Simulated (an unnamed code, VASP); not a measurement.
## Ti3InC in VASP and in the unnamed code

```
Ti In C
1.0
     4.19911    0.00000    0.00000
     0.00000    4.19911    0.00000
     0.00000    0.00000    4.19911
Ti In C
3 1 1
Direct
  0.50000 0.50000 0.00000
  0.50000 0.00000 0.50000
  0.00000 0.50000 0.50000
  0.00000 0.00000 0.00000
  0.50000 0.50000 0.50000
```

Alike in both runs: functional PBEsol; k mesh 8 × 8 × 8; occupations gaussian, width 0.1 eV; no spin polarisation.

The unnamed code relaxed the structure, and its values are those at the end. VASP's run is a single point on that final structure, the one shown.

|  | VASP | unnamed code |
| --- | --- | --- |
| version | VASP 6.6.1 | unnamed code |
| potentials or method | VASP PAW PBE potentials, release 64 (Ti_sv, In_d, C) | scalar-relativistic, plane waves, PAW |
| plane-wave cutoff (eV) | 520 | 420 |
| valence electrons in the cell | 53 | 53 |

The unnamed code gave:

- gap on the k mesh at the Fermi level (eV): none
- pressure (GPa): 0.0

Question: Which values does VASP return?

Answer: gap on the k mesh at the Fermi level (eV): none; pressure (GPa): 0.1.

A gap of «none» marks a metal or a gap that the smearing closes.

Caveats: the PAW data sets were made with another functional, which shifts forces and pressure a little (VASP).
